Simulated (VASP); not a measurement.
# P2W (C2/m) in VASP: a series of runs

The runs below take P2W through single point, with PBE.

Everything below comes from runs of VASP 6.6.1. Logs are shortened: lines on timing, memory, paths and dates and some standing lists are left out, and cuts for length are marked.

### 1 The structure

The structure is monoclinic, space group C2/m (No. 12). The conventional cell has a = 8.446 Å, b = 3.148 Å, c = 7.418 Å, α = 90.00°, β = 119.37°, γ = 90.00°. P (site symmetry m) has 1 P at 2.18 Å and 3 W at 2.44 to 2.46 Å as nearest neighbours. P (site symmetry m) is surrounded by 5 W at 2.48 to 2.62 Å and 3 P at 2.74 to 2.76 Å. Around W (site symmetry m) lie 8 P at 2.44 to 2.62 Å.

### 2 Single point, PBE

Input file INCAR:

```
PREC = Accurate ; ENCUT = 520
EDIFF = 1E-6 ; ISMEAR = -1
SIGMA = 0.1 ; LREAL = F
LASPH = T ; NELM = 100
ALGO = Fast ; ISIF = 2
LWAVE = F ; LCHARG = F
GGA = PE ; NBANDS = 33
```

Input file KPOINTS:

```
Automatic mesh
0
Gamma
  6 6 6
```

Input file POSCAR:

```
P2W
1.0
    0.0000000000      3.1477620000      0.0000000000
    4.2228500000     -1.5738810000      0.0000000000
   -0.5849000000      1.5738810000     -6.4650240000
P W
4 2
Direct
    0.1380000000      0.2519000000      0.9759000000
    0.8620000000      0.7481000000      0.0241000000
    0.5988000000      0.8008000000      0.6032000000
    0.4012000000      0.1992000000      0.3968000000
    0.8418000000      0.3901000000      0.7065000000
    0.1582000000      0.6099000000      0.2935000000
```

Potentials or basis: VASP PAW PBE potentials, release 64 (P, W_sv).

On the command line:

```sh
$ cat potpaw_PBE.64/P/POTCAR potpaw_PBE.64/W_sv/POTCAR > POTCAR
$ mpirun -np 1 vasp_std > vasp.out
```

OUTCAR:

```text
PREC = Accurate
   ENCUT = 520
   EDIFF = 1E-6
   ISMEAR = -1
   LREAL = F
   LASPH = T
   NELM = 100
   ISIF = 2
   GGA = PE

 ion  position               nearest neighbor table
   1  0.138  0.252  0.976-   2 2.18   6 2.44   5 2.46   5 2.46   2 2.62   2 2.62
   2  0.862  0.748  0.024-   1 2.18   5 2.44   6 2.46   6 2.46   1 2.62   1 2.62
   3  0.599  0.801  0.603-   5 2.48   5 2.48   5 2.52   6 2.62   6 2.62   4 2.74   4 2.74   4 2.76

   4  0.401  0.199  0.397-   6 2.48   6 2.48   6 2.52   5 2.62   5 2.62   3 2.74   3 2.74   3 2.76

   5  0.842  0.390  0.706-   2 2.44   1 2.46   1 2.46   3 2.48   3 2.48   3 2.52   4 2.62   4 2.62
                             6 2.92
   6  0.158  0.610  0.294-   1 2.44   2 2.46   2 2.46   4 2.48   4 2.48   4 2.52   3 2.62   3 2.62
                             5 2.92

  LATTYP: Found a base centered monoclinic cell.
 ALAT       =     8.4457000000
 B/A-ratio  =     0.3727058740
 C/A-ratio  =     0.8783526219
 COS(beta)  =    -0.4904019326

  Lattice vectors:

 A1 = (  -4.2228500000,  -1.5738810000,   0.0000000000)
 A2 = (  -4.2228500000,   1.5738810000,   0.0000000000)
 A3 = (   3.6379500000,  -0.0000000000,  -6.4650240000)

Analysis of symmetry for initial positions (statically):
=====================================================================
 Subroutine PRICEL returns:
 Original cell was already a primitive cell.

 Routine SETGRP: Setting up the symmetry group for a
 base centered monoclinic supercell.

 Subroutine GETGRP returns: Found  4 space group operations
 (whereof  4 operations were pure point group operations)
 out of a pool of  4 trial point group operations.

The static configuration has the point symmetry C_2h.

Analysis of symmetry for dynamics (positions and initial velocities):
=====================================================================
 Subroutine PRICEL returns:
 Original cell was already a primitive cell.

 Routine SETGRP: Setting up the symmetry group for a
 base centered monoclinic supercell.

 Subroutine GETGRP returns: Found  4 space group operations
 (whereof  4 operations were pure point group operations)
 out of a pool of  4 trial point group operations.

The dynamic configuration has the point symmetry C_2h.

 Subroutine INISYM returns: Found  4 space group operations
 (whereof  4 operations are pure point group operations),
 and found     1 'primitive' translations

----------------------------------------------------------------------------------------

[... 104 lines left out ...]
   IBRION =     -1    ionic relax: 0-MD 1-quasi-New 2-CG
   NFREE  =      0    steps in history (QN), initial steepest desc. (CG)
   ISIF   =      2    stress and relaxation
   ISYM   =      2    0-nonsym 1-usesym 2-fastsym
   POTIM  = 0.5000    time-step for ionic-motion
   TEBEG  =    0.0;   TEEND  =   0.0 temperature during run
   PSTRESS=    0.0 pullay stress
   NELECT =      48.0000    total number of electrons
   NUPDOWN=      -1.0000    fix difference up-down
   EMIN   =  10.00;   EMAX   =-10.00  energy-range for DOS
   EFERMI =   0.00;   METHOD = LEGACY
   ISMEAR =    -1;   SIGMA  =   0.10  broadening in eV -4-tet -1-fermi 0-gaus
   EFERMI_NEDOS =   21; number of points for ismear=-14 and -15
   IALGO  =     68    algorithm
   IMIX   =      4    mixing-type and parameters
     AMIX     =   0.40;   BMIX     =  1.00
     AMIX_MAG =   1.60;   BMIX_MAG =  1.00
  volume/ion in A,a.u.               =      14.32        96.65
  Fermi-wavevector in a.u.,A,eV,Ry     =   1.348226  2.547778 24.731490  1.817713
  Thomas-Fermi vector in A             =   2.475912
   LORBIT       =      0    0 simple, 1 ext, 2 COOP (PROOUT), +10 PAW based schemes
   GGA     = PE    functional components
   LHFCALC =     F    Hartree Fock is set to
   AEXX    =    0.0000 exact exchange contribution
   IVDW    =     0    specifies the selected vdW correction
   LEPSILON=     F    determine dielectric tensor
   LRPA    =     F    only Hartree local field effects (RPA)
 non-spin polarized calculation
 RMM-DIIS sequential band-by-band and
  energy-cutoff  :      520.00
  volume of cell :       85.94
 maximum number of plane-waves:      2340
   NGX = 11   NGY = 17   NGZ = 25

 number of electron      47.9999999 magnetization

 Free energy of the ion-electron system (eV)
  ---------------------------------------------------
  ext. energy  EPLUGINS =         0.00000000
  ---------------------------------------------------
  free energy    TOTEN  =       -49.65277612 eV

  energy without entropy =      -49.59501272  energy(sigma->0) =      -49.62389442

 E-fermi :  11.0765     XC(G=0): -12.3006

 val. band max:       11.0685749565   @ k =   0.0000   0.5000   0.3333
 cond. band min:      11.1059675281   @ k =   0.0000  -0.3333   0.3333
 fundamental gap:      0.0373925715
 Fermi energy:        11.0765482827

 k-point     1 :       0.0000    0.0000    0.0000
  band No.  band energies     occupation
      1     -63.1352      2.00000
      2     -63.1207      2.00000
      3     -27.6269      2.00000
      4     -27.3926      2.00000
      5     -27.3859      2.00000
      6     -27.3655      2.00000
[... 853 lines left out ...]
     32      15.7106      0.00000
     33      16.1009      0.00000

 [... further k-points ...]

------------------------ aborting loop because EDIFF is reached ----------------------------------------

  FORCE on cell =-STRESS in cart. coord.  units (eV):
  Direction    XX          YY          ZZ          XY          YZ          ZX
  --------------------------------------------------------------------------------------
  -------------------------------------------------------------------------------------
  Total        3.9413449      3.9853818      4.6715960      0.0000000     -0.0000000      0.1733416
  in kB       73.4813861     74.3023990     87.0959939      0.0000000     -0.0000000      3.2317342
  external PRESSURE =      78.2932596 kB  Pullay stress =       0.0000000 kB

 VOLUME and BASIS-vectors are now :
 -----------------------------------------------------------------------------
  energy-cutoff  :      520.00
  volume of cell :       85.94
      direct lattice vectors                 reciprocal lattice vectors
     0.000000000  3.147762000  0.000000000     0.118403448  0.317686026  0.066627104
     4.222850000 -1.573881000  0.000000000     0.236806896  0.000000000 -0.021424260
    -0.584900000  1.573881000 -6.465024000     0.000000000  0.000000000 -0.154678467

 POSITION                                       TOTAL-FORCE (eV/Angst)
 -----------------------------------------------------------------------------------
      0.49293      1.57388     -6.30922        -0.115100      0.000000     -0.035977
      3.14502      1.57388     -0.15581         0.115100      0.000000      0.035977
      3.02885      1.57388     -3.89970         0.214576      0.000000      0.107218
      0.60910      1.57388     -2.56532        -0.214576     -0.000000     -0.107218
      1.23410      3.14776     -4.56754        -0.116814      0.000000      0.056784
      2.40385      0.00000     -1.89748         0.116814     -0.000000     -0.056784
 -----------------------------------------------------------------------------------
    total drift:                                0.000000      0.000000     -0.000000

  FREE ENERGIE OF THE ION-ELECTRON SYSTEM (eV)
  ---------------------------------------------------
  free  energy   TOTEN  =       -49.6527761206 eV

  energy  without entropy=      -49.5950127226  energy(sigma->0) =      -49.62389442
```

OSZICAR:

```text
N       E                     dE             d eps       ncg     rms          rms(c)
DAV:   1     0.441350895344E+03    0.44135E+03   -0.25512E+04  4704   0.149E+03
DAV:   2    -0.259135377927E+02   -0.46726E+03   -0.44698E+03  4971   0.416E+02
DAV:   3    -0.507770449713E+02   -0.24864E+02   -0.23835E+02  5801   0.886E+01
DAV:   4    -0.513298946537E+02   -0.55285E+00   -0.54706E+00  5583   0.127E+01
DAV:   5    -0.513408016570E+02   -0.10907E-01   -0.10896E-01  5734   0.182E+00    0.372E+01
RMM:   6    -0.498388864394E+02    0.15019E+01   -0.53442E+00  5407   0.110E+01    0.150E+01
RMM:   7    -0.496528986511E+02    0.18599E+00   -0.76155E-01  6096   0.395E+00    0.585E+00
RMM:   8    -0.496533279574E+02   -0.42931E-03   -0.32868E-01  6048   0.234E+00    0.691E-01
RMM:   9    -0.496518744185E+02    0.14535E-02   -0.39390E-02  6033   0.104E+00    0.334E-01
RMM:  10    -0.496526346818E+02   -0.76026E-03   -0.10738E-02  6193   0.473E-01    0.151E-01
RMM:  11    -0.496528029866E+02   -0.16830E-03   -0.20428E-03  6329   0.194E-01    0.616E-02
RMM:  12    -0.496527717806E+02    0.31206E-04   -0.30410E-04  5901   0.100E-01    0.337E-02
RMM:  13    -0.496527758367E+02   -0.40561E-05   -0.84356E-05  6248   0.518E-02    0.212E-02
RMM:  14    -0.496527757434E+02    0.93303E-07   -0.15470E-05  6215   0.256E-02    0.548E-03
RMM:  15    -0.496527761206E+02   -0.37724E-06   -0.37118E-06  4614   0.118E-02
   1 F= -.49652776E+02 E0= -.49623894E+02  d E =-.577634E-01
```

Run time: 89 s. Hardware: 1 thread of Intel Xeon Platinum 8559C (Emerald Rapids), shared host; peak memory 0.3 GiB.

Results:

* Free energy: -49.6528 eV
* Pressure: 7.8 GPa
* Largest force: 0.240 eV/Å
* Band gap on the k mesh: none (metal or under the smearing width)

Forces on the atoms (eV/Å):
```
P   -0.115  0.000 -0.036
P    0.115  0.000  0.036
P    0.215  0.000  0.107
P   -0.215  0.000 -0.107
W   -0.117  0.000  0.057
W    0.117  0.000 -0.057
```

Stress tensor (GPa, compression positive):
```
7.35 0.00 0.32
0.00 7.43 0.00
0.32 0.00 8.71
```

Caveat: the k mesh is coarse (spacing up to 0.36 Å⁻¹), so the values aren't converged. The run has no spin-orbit coupling, so splittings on W are missing.

### 3 Single point, PBE

Input file INCAR:

```
PREC = Accurate
ENCUT = 520
EDIFF = 1E-6
ISMEAR = 1
SIGMA = 0.05
LREAL = F
LASPH = T
NELM = 100
ALGO = Fast
ISIF = 2
LWAVE = F
LCHARG = T
GGA = PE
LELF = T
LVHAR = T
NBANDS = 33
```

KPOINTS is that of step 2.

POSCAR is that of step 2.

Potentials or basis: VASP PAW PBE potentials, release 64 (P, W_sv).

On the command line:

```sh
$ cat potpaw_PBE.64/P/POTCAR potpaw_PBE.64/W_sv/POTCAR > POTCAR
$ mpirun -np 1 vasp_std > vasp.out
```

Wall time 88 s (1 thread of Intel Xeon Platinum 8559C (Emerald Rapids), shared host); peak memory 0.3 GiB.

The run converged. Its results:

```yaml
Free_energy: -49.6248 eV
Pressure: 7.7 GPa
Largest_force: 0.278 eV/Å
Band_gap_on_the_k_mesh: none (metal or under the smearing width)
```

Forces on the atoms (eV/Å):
```
P   -0.118  0.000 -0.056
P    0.118  0.000  0.056
P    0.246  0.000  0.129
P   -0.246  0.000 -0.129
W   -0.110  0.000  0.027
W    0.110  0.000 -0.027
```

Stress tensor (GPa, compression positive):
```
7.26 0.00 0.43
0.00 7.12 0.00
0.43 0.00 8.66
```

Levels at points of the mesh, in eV from the Fermi level:
```
           k point  band 21  band 22  band 23  band 24  band 25  band 26  band 27  band 28
(0.00, 0.00, 0.00)    -2.36    -2.18    -1.75    -0.31     0.49     1.06     1.81     3.01
(0.50, 0.00, 0.00)    -3.55    -2.83    -2.00     0.37     1.64     1.78     2.13     2.56
(0.00, 0.50, 0.00)    -1.95    -1.92    -1.02    -0.44     0.66     1.12     1.26     2.31
(0.50, 0.50, 0.00)    -3.12    -2.75    -1.85    -0.94     0.78     1.44     2.26     2.99
(0.00, 0.00, 0.50)    -2.99    -1.54    -1.50    -1.05     1.52     1.79     2.12     2.33
(0.00, 0.50, 0.50)    -1.93    -1.21    -1.03    -0.44    -0.26     1.57     2.01     2.04
```

Caveat: the k mesh is coarse (spacing up to 0.36 Å⁻¹), so the values aren't converged.
